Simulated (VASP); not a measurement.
# CaGaSnH (P3m1) in VASP: single point with LDA

Aim: the single point of CaGaSnH with LDA.

All numbers are computed with VASP 6.6.1; they aren't measurements. Logs are shortened: lines on timing, memory, paths and dates and some standing lists are left out, and cuts for length are marked.

**1. Starting point**

It takes space group P3m1 (No. 156, trigonal). The conventional cell has a = 4.385 Å, b = 4.385 Å, c = 4.968 Å, α = 90.00°, β = 90.00°, γ = 120.00°. Ca (site symmetry 3m) is surrounded by 3 H at 2.54 Å. Ga (site symmetry 3m) is surrounded by 1 H at 1.73 Å. Sn (site symmetry 3m) is surrounded by 3 Ga at 2.67 Å. H (site symmetry 3m) has 1 Ga at 1.73 Å as nearest neighbours.

**2. Single point, LDA**

Contents of INCAR:

```
SYSTEM = CaGaSnH
PREC = Accurate ; ENCUT = 520
EDIFF = 1E-6 ; ISMEAR = 0
SIGMA = 0.1 ; LREAL = .FALSE.
LASPH = .TRUE. ; NELM = 80
ALGO = Normal ; ISIF = 2
LWAVE = .FALSE. ; LCHARG = .FALSE.
GGA = CA ; NBANDS = 27
```

Contents of KPOINTS:

```
Automatic mesh
0
G
  6 6 4
  0 0 0
```

Contents of POSCAR:

```
CaGaSnH
1.0
    4.3852000000      0.0000000000      0.0000000000
   -2.1926000000      3.7976950000      0.0000000000
    0.0000000000      0.0000000000      4.9679000000
Ca Ga Sn H
1 1 1 1
Direct
    0.3333330000      0.6666670000      0.0000000000
    0.0000000000      0.0000000000      0.6164000000
    0.6666670000      0.3333330000      0.4465000000
    0.0000000000      0.0000000000      0.9640000000
```

Potentials or basis: VASP PAW LDA potentials, release 64 (Ca_sv, Ga_d, Sn_d, H).

Command:

```bash
> cat potpaw_LDA.64/Ca_sv/POTCAR potpaw_LDA.64/Ga_d/POTCAR potpaw_LDA.64/Sn_d/POTCAR potpaw_LDA.64/H/POTCAR > POTCAR
> mpirun -np 1 vasp_std > vasp.out
```

OUTCAR:

```text
SYSTEM = CaGaSnH
   PREC = Accurate
   ENCUT = 520
   EDIFF = 1E-6
   ISMEAR = 0
   LREAL = .FALSE.
   LASPH = .TRUE.
   NELM = 80
   ISIF = 2
   GGA = CA

 ion  position               nearest neighbor table
   1  0.333  0.667  0.000-   3 3.37   3 3.37   3 3.37
   2  0.000  0.000  0.616-   4 1.73   3 2.67   3 2.67   3 2.67
   3  0.667  0.333  0.447-   2 2.67   2 2.67   2 2.67   1 3.37   1 3.37   1 3.37
   4  0.000  0.000  0.964-   2 1.73

  LATTYP: Found a hexagonal cell.
 ALAT       =     4.3852000000
 C/A-ratio  =     1.1328787741

  Lattice vectors:

 A1 = (   4.3852000000,   0.0000000000,   0.0000000000)
 A2 = (  -2.1926000000,   3.7976950000,   0.0000000000)
 A3 = (   0.0000000000,   0.0000000000,   4.9679000000)

Analysis of symmetry for initial positions (statically):
=====================================================================
 Subroutine PRICEL returns:
 Original cell was already a primitive cell.

 Routine SETGRP: Setting up the symmetry group for a
 hexagonal supercell.

 Subroutine GETGRP returns: Found  6 space group operations
 (whereof  6 operations were pure point group operations)
 out of a pool of 24 trial point group operations.

The static configuration has the point symmetry C_3v.

Analysis of symmetry for dynamics (positions and initial velocities):
=====================================================================
 Subroutine PRICEL returns:
 Original cell was already a primitive cell.

 Routine SETGRP: Setting up the symmetry group for a
 hexagonal supercell.

 Subroutine GETGRP returns: Found  6 space group operations
 (whereof  6 operations were pure point group operations)
 out of a pool of 24 trial point group operations.

The dynamic configuration has the point symmetry C_3v.

 Subroutine INISYM returns: Found  6 space group operations
 (whereof  6 operations are pure point group operations),
 and found     1 'primitive' translations

----------------------------------------------------------------------------------------

                                     Primitive cell

  volume of cell :      82.7337

  direct lattice vectors                    reciprocal lattice vectors
     4.385200000  0.000000000  0.000000000     0.228039770  0.131658809  0.000000000
    -2.192600000  3.797695000  0.000000000     0.000000000  0.263317618  0.000000000
     0.000000000  0.000000000  4.967900000     0.000000000  0.000000000  0.201292297

  length of vectors
     4.385200000  4.385200346  4.967900000     0.263317638  0.263317618  0.201292297

  position of ions in fractional coordinates (direct lattice)
     0.333333000  0.666667000  0.000000000
     0.000000000  0.000000000  0.616400000
     0.666667000  0.333333000  0.446500000
     0.000000000  0.000000000  0.964000000

  ion indices of the primitive-cell ions
   primitive index   ion index
                 1           1
                 2           2
                 3           3
                 4           4

----------------------------------------------------------------------------------------

 KPOINTS: Automatic mesh

Automatic generation of k-mesh.
 Grid dimensions read from file:
 generate k-points for:    6    6    4

 Generating k-lattice:

  Cartesian coordinates                     Fractional coordinates (reciprocal lattice)
     0.038006628  0.021943135  0.000000000     0.166666667  0.000000000  0.000000000
     0.000000000  0.043886270  0.000000000     0.000000000  0.166666667  0.000000000
     0.000000000  0.000000000  0.050323074     0.000000000  0.000000000  0.250000000

  Length of vectors
     0.043886273  0.043886270  0.050323074

  Shift w.r.t. Gamma in fractional coordinates (k-lattice)
     0.000000000  0.000000000  0.000000000

 Subroutine IBZKPT returns following result:
 ===========================================

 Found     24 irreducible k-points:

 Following reciprocal coordinates:
            Coordinates               Weight
  0.000000  0.000000  0.000000      1.000000
  0.166667 -0.000000  0.000000      6.000000
  0.333333  0.000000  0.000000      6.000000
  0.500000  0.000000  0.000000      3.000000
  0.166667  0.166667  0.000000      6.000000
  0.333333  0.166667  0.000000     12.000000
[... 16 lines left out ...]
  0.333333  0.166667  0.500000     12.000000
  0.333333  0.333333  0.500000      2.000000
   k-points           NKPTS =     24   k-points in BZ     NKDIM =     24   number of bands    NBANDS=     27
   number of dos      NEDOS =    301   number of ions     NIONS =      4
   total plane-waves  NPLWV =  51840
   dimension x,y,z NGX =    36 NGY =   36 NGZ =   40
   dimension x,y,z NGXF=    72 NGYF=   72 NGZF=   80
   ions per type =               1   1   1   1
   NGX,Y,Z   is equivalent  to a cutoff of  13.65, 13.65, 13.39 a.u.
   NGXF,Y,Z  is equivalent  to a cutoff of  27.30, 27.30, 26.77 a.u.
 SYSTEM =  CaGaSnH
   PREC   = accura    normal or accurate (medium, high low for compatibility)
   ISTART =      0    job   : 0-new  1-cont  2-samecut
   ICHARG =      2    charge: 1-file 2-atom 10-const
   ISPIN  =      1    spin polarized calculation?
   LNONCOLLINEAR =      F non collinear calculations
   LSORBIT =      F    spin-orbit coupling
   LASPH  =      T    aspherical Exc in radial PAW
   ENCUT  =  520.0 eV  38.22 Ry    6.18 a.u.   8.15  8.15  9.24*2*pi/ulx,y,z
   NELM   =     80;   NELMIN=  2; NELMDL= -5     # of ELM steps
   EDIFF  = 0.1E-05   stopping-criterion for ELM
   LREAL  =      F    real-space projection
   EDIFFG = 0.1E-04   stopping-criterion for IOM
   NSW    =      0    number of steps for IOM
   IBRION =     -1    ionic relax: 0-MD 1-quasi-New 2-CG
   NFREE  =      0    steps in history (QN), initial steepest desc. (CG)
   ISIF   =      2    stress and relaxation
   ISYM   =      2    0-nonsym 1-usesym 2-fastsym
   POTIM  = 0.5000    time-step for ionic-motion
   TEBEG  =    0.0;   TEEND  =   0.0 temperature during run
   PSTRESS=    0.0 pullay stress
   NELECT =      38.0000    total number of electrons
   NUPDOWN=      -1.0000    fix difference up-down
   EMIN   =  10.00;   EMAX   =-10.00  energy-range for DOS
   EFERMI =   0.00;   METHOD = LEGACY
   ISMEAR =     0;   SIGMA  =   0.10  broadening in eV -4-tet -1-fermi 0-gaus
   EFERMI_NEDOS =   21; number of points for ismear=-14 and -15
   IALGO  =     38    algorithm
   IMIX   =      4    mixing-type and parameters
     AMIX     =   0.40;   BMIX     =  1.00
     AMIX_MAG =   1.60;   BMIX_MAG =  1.00
  volume/ion in A,a.u.               =      20.68       139.58
  Fermi-wavevector in a.u.,A,eV,Ry     =   1.263112  2.386936 21.707447  1.595452
  Thomas-Fermi vector in A             =   2.396486
   LORBIT       =      0    0 simple, 1 ext, 2 COOP (PROOUT), +10 PAW based schemes
   GGA     = CA    functional components
   LHFCALC =     F    Hartree Fock is set to
   AEXX    =    0.0000 exact exchange contribution
   IVDW    =     0    specifies the selected vdW correction
   LEPSILON=     F    determine dielectric tensor
   LRPA    =     F    only Hartree local field effects (RPA)
 non-spin polarized calculation
 Gauss-broadening in eV      SIGMA  =   0.10
  energy-cutoff  :      520.00
  volume of cell :       82.73
 maximum number of plane-waves:      2245
 NGX is ok and might be reduce to    36
   NGX = 17   NGY = 17   NGZ = 19

 number of electron      37.9999996 magnetization

 Free energy of the ion-electron system (eV)
  ---------------------------------------------------
  ext. energy  EPLUGINS =         0.00000000
  ---------------------------------------------------
  free energy    TOTEN  =       -15.52436194 eV

  energy without entropy =      -15.52359258  energy(sigma->0) =      -15.52397726

 E-fermi :   5.0931     XC(G=0):  -9.9122

 val. band max:        5.0068276978   @ k =   0.0000   0.0000   0.5000
 cond. band min:       5.1819721963   @ k =   0.3333   0.3333   0.0000
 fundamental gap:      0.1751444985
 Fermi energy:         5.0931137978

 k-point     1 :       0.0000    0.0000    0.0000
  band No.  band energies     occupation
      1     -36.4462      2.00000
      2     -17.7916      2.00000
      3     -17.7174      2.00000
      4     -17.7174      2.00000
      5     -16.2155      2.00000
      6     -16.2155      2.00000
[... 19 lines left out ...]
     26       8.4482      0.00000
     27       8.4482      0.00000

 k-point     2 :       0.1667   -0.0000    0.0000
  band No.  band energies     occupation
      1     -36.4456      2.00000
      2     -17.7913      2.00000
      3     -17.7284      2.00000
      4     -17.7196      2.00000
      5     -16.2163      2.00000
      6     -16.2130      2.00000
[... 19 lines left out ...]
     26       9.2007      0.00000
     27       9.6095      0.00000

 k-point     3 :       0.3333    0.0000    0.0000
  band No.  band energies     occupation
      1     -36.4445      2.00000
      2     -17.7905      2.00000
      3     -17.7503      2.00000
      4     -17.7241      2.00000
      5     -16.2183      2.00000
      6     -16.2082      2.00000
[... 19 lines left out ...]
     26       9.7532      0.00000
     27      10.4067      0.00000

 k-point     4 :       0.5000    0.0000    0.0000
  band No.  band energies     occupation
      1     -36.4439      2.00000
      2     -17.7899      2.00000
      3     -17.7612      2.00000
      4     -17.7264      2.00000
      5     -16.2194      2.00000
      6     -16.2059      2.00000
[... 19 lines left out ...]
     26      10.0929      0.00000
     27      11.2644      0.00000
[... 516 lines left out ...]
      4     -17.7258      2.00000
      5     -16.2169      2.00000
      6     -16.2104      2.00000
[... 19 lines left out ...]
     26       9.1510      0.00000
     27       9.8816      0.00000

 k-point    23 :       0.3333    0.1667    0.5000
  band No.  band energies     occupation
      1     -36.4437      2.00000
      2     -17.7947      2.00000
      3     -17.7548      2.00000
      4     -17.7328      2.00000
      5     -16.2164      2.00000
      6     -16.2076      2.00000
[... 19 lines left out ...]
     26       9.3136      0.00000
     27      10.3734      0.00000

 k-point    24 :       0.3333    0.3333    0.5000
  band No.  band energies     occupation
      1     -36.4435      2.00000
      2     -17.7940      2.00000
      3     -17.7524      2.00000
      4     -17.7418      2.00000
      5     -16.2130      2.00000
      6     -16.2095      2.00000
[... 19 lines left out ...]
     26      10.3985      0.00000
     27      11.4326      0.00000

------------------------ aborting loop because EDIFF is reached ----------------------------------------

  FORCE on cell =-STRESS in cart. coord.  units (eV):
  Direction    XX          YY          ZZ          XY          YZ          ZX
  --------------------------------------------------------------------------------------
  -------------------------------------------------------------------------------------
  Total       -2.2263402     -2.2263407     -1.9729497     -0.0000000      0.0000000      0.0000000
  in kB      -43.1141453    -43.1141544    -38.2071166     -0.0000000      0.0000000      0.0000000
  external PRESSURE =     -41.4784721 kB  Pullay stress =       0.0000000 kB

 VOLUME and BASIS-vectors are now :
 -----------------------------------------------------------------------------
  energy-cutoff  :      520.00
  volume of cell :       82.73
      direct lattice vectors                 reciprocal lattice vectors
     4.385200000  0.000000000  0.000000000     0.228039770  0.131658809  0.000000000
    -2.192600000  3.797695000  0.000000000     0.000000000  0.263317618  0.000000000
     0.000000000  0.000000000  4.967900000     0.000000000  0.000000000  0.201292297

 POSITION                                       TOTAL-FORCE (eV/Angst)
 -----------------------------------------------------------------------------------
     -0.00000      2.53180      0.00000        -0.000000      0.000000     -0.054590
      0.00000      0.00000      3.06221         0.000000     -0.000000     -0.003249
      2.19260      1.26590      2.21817         0.000000     -0.000000      0.107848
      0.00000      0.00000      4.78906         0.000000     -0.000000     -0.050008
 -----------------------------------------------------------------------------------
    total drift:                                0.000715     -0.000416      0.000886

  FREE ENERGIE OF THE ION-ELECTRON SYSTEM (eV)
  ---------------------------------------------------
  free  energy   TOTEN  =       -15.5243619377 eV

  energy  without entropy=      -15.5235925801  energy(sigma->0) =      -15.52397726
```

Wall time 29 s (1 thread of AMD EPYC 9R45 (Zen 5), shared host); peak memory 0.19 GiB.

What came out:

- Free energy: -15.5244 eV
- Pressure: -4.1 GPa
- Largest force: 0.108 eV/Å
- Band gap on the k mesh: 0.18 eV, indirect (least direct gap 0.61 eV)

Forces in eV/Å, atoms in the order of the input:
```
Ca   0.000  0.000 -0.055
Ga   0.000  0.000 -0.003
Sn   0.000  0.000  0.108
H    0.000  0.000 -0.050
```

Stress tensor (GPa, compression positive):
```
-4.31  0.00  0.00
 0.00 -4.31  0.00
 0.00  0.00 -3.82
```

Levels at points of the mesh, in eV from the valence-band top:
```csv
k point,band 15,band 16,band 17,band 18,band 19,band 20,band 21,band 22,band 23,band 24
"(0.00, 0.00, 0.00)",-10.29,-5.00,-2.40,-0.75,-0.75,0.79,2.52,2.52,2.61,2.82
"(0.50, 0.00, 0.00)",-8.39,-7.15,-3.43,-1.81,-1.35,0.37,1.04,1.87,2.05,3.27
"(0.00, 0.00, 0.50)",-9.73,-6.90,-0.34,0.00,0.00,0.61,1.00,1.00,1.98,1.98
"(0.50, 0.00, 0.50)",-8.12,-6.76,-4.83,-2.43,-1.96,0.99,1.92,2.95,3.20,3.40
```

Caveat: spin-orbit coupling is left out, which moves the levels of the heavy elements. A k mesh can miss the band edges.
